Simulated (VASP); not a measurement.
Write the native input for VASP 6.6.1 that does the following.

* Task: band structure
* Functional: PBE
* Dispersion: D2
* Potentials or basis: VASP PAW PBE potentials, release 64 (Cd, Mg)
* Cutoff: 520 eV
* k mesh: 6 × 6 × 6
* Occupations: methfessel-paxton, width 0.2 eV
* Spin: spin-orbit coupling, no magnetisation
* Further INCAR settings: ALGO = Normal; EDIFF = 1e-06; NBANDS = 26

The structure of MgCd lies in POSCAR:

```
MgCd
1.0
    0.0000000000      3.0450307752      3.0450307752
    3.0450307752      0.0000000000      3.0450307752
    3.0450307752      3.0450307752      0.0000000000
Cd Mg
1 1
Direct
    0.0000000000      0.0000000000      0.0000000000
    0.5000000000      0.5000000000      0.5000000000
```

The cell comes from a database or a generator and needn't be the stable form of this composition.

The cell isn't the ideal one: volume scaled by 1.08.

The input as run:

INCAR

```
SYSTEM = MgCd
PREC = Accurate
ENCUT = 520
EDIFF = 1E-6
ISMEAR = 1
SIGMA = 0.2
LREAL = .False.
LASPH = .True.
NELM = 80
ALGO = Normal
ISIF = 2
LWAVE = .False.
LCHARG = .False.
MAGMOM = 0 0 0 0 0 0
LORBIT = 11
LSORBIT = .True.
GGA_COMPAT = .False.
GGA = PE
IVDW = 1
NBANDS = 26
```

KPOINTS

```
Automatic mesh
0
Gamma
  6 6 6
  0 0 0
```

KPOINTS_OPT

```
path GXWKGLUWLK,UX
20
line-mode
reciprocal
 0.0000000000  0.0000000000  0.0000000000  G
 0.5000000000  0.0000000000  0.5000000000  X

 0.5000000000  0.0000000000  0.5000000000  X
 0.5000000000  0.2500000000  0.7500000000  W

 0.5000000000  0.2500000000  0.7500000000  W
 0.3750000000  0.3750000000  0.7500000000  K

 0.3750000000  0.3750000000  0.7500000000  K
 0.0000000000  0.0000000000  0.0000000000  G

 0.0000000000  0.0000000000  0.0000000000  G
 0.5000000000  0.5000000000  0.5000000000  L

 0.5000000000  0.5000000000  0.5000000000  L
 0.6250000000  0.2500000000  0.6250000000  U

 0.6250000000  0.2500000000  0.6250000000  U
 0.5000000000  0.2500000000  0.7500000000  W

 0.5000000000  0.2500000000  0.7500000000  W
 0.5000000000  0.5000000000  0.5000000000  L

 0.5000000000  0.5000000000  0.5000000000  L
 0.3750000000  0.3750000000  0.7500000000  K

 0.6250000000  0.2500000000  0.6250000000  U
 0.5000000000  0.0000000000  0.5000000000  X
```

Potentials or basis: VASP PAW PBE potentials, release 64 (Cd, Mg).

Run with:

```sh
$ cat potpaw_PBE.64/Cd/POTCAR potpaw_PBE.64/Mg/POTCAR > POTCAR
$ mpirun -np 1 vasp_ncl > vasp.out
```

It gave:

| Item | Value |
| --- | --- |
| Pressure | -2.8 GPa |
| Valence electrons inside the program's atomic spheres | Cd 10.31; Mg 0.32 |
| Dispersion energy per atom | -0.366 eV |

Run time: 2.2 min on 1 thread of Intel(R) Xeon(R) 6975P-C (Granite Rapids), on a shared host, peak memory 0.32 GiB.
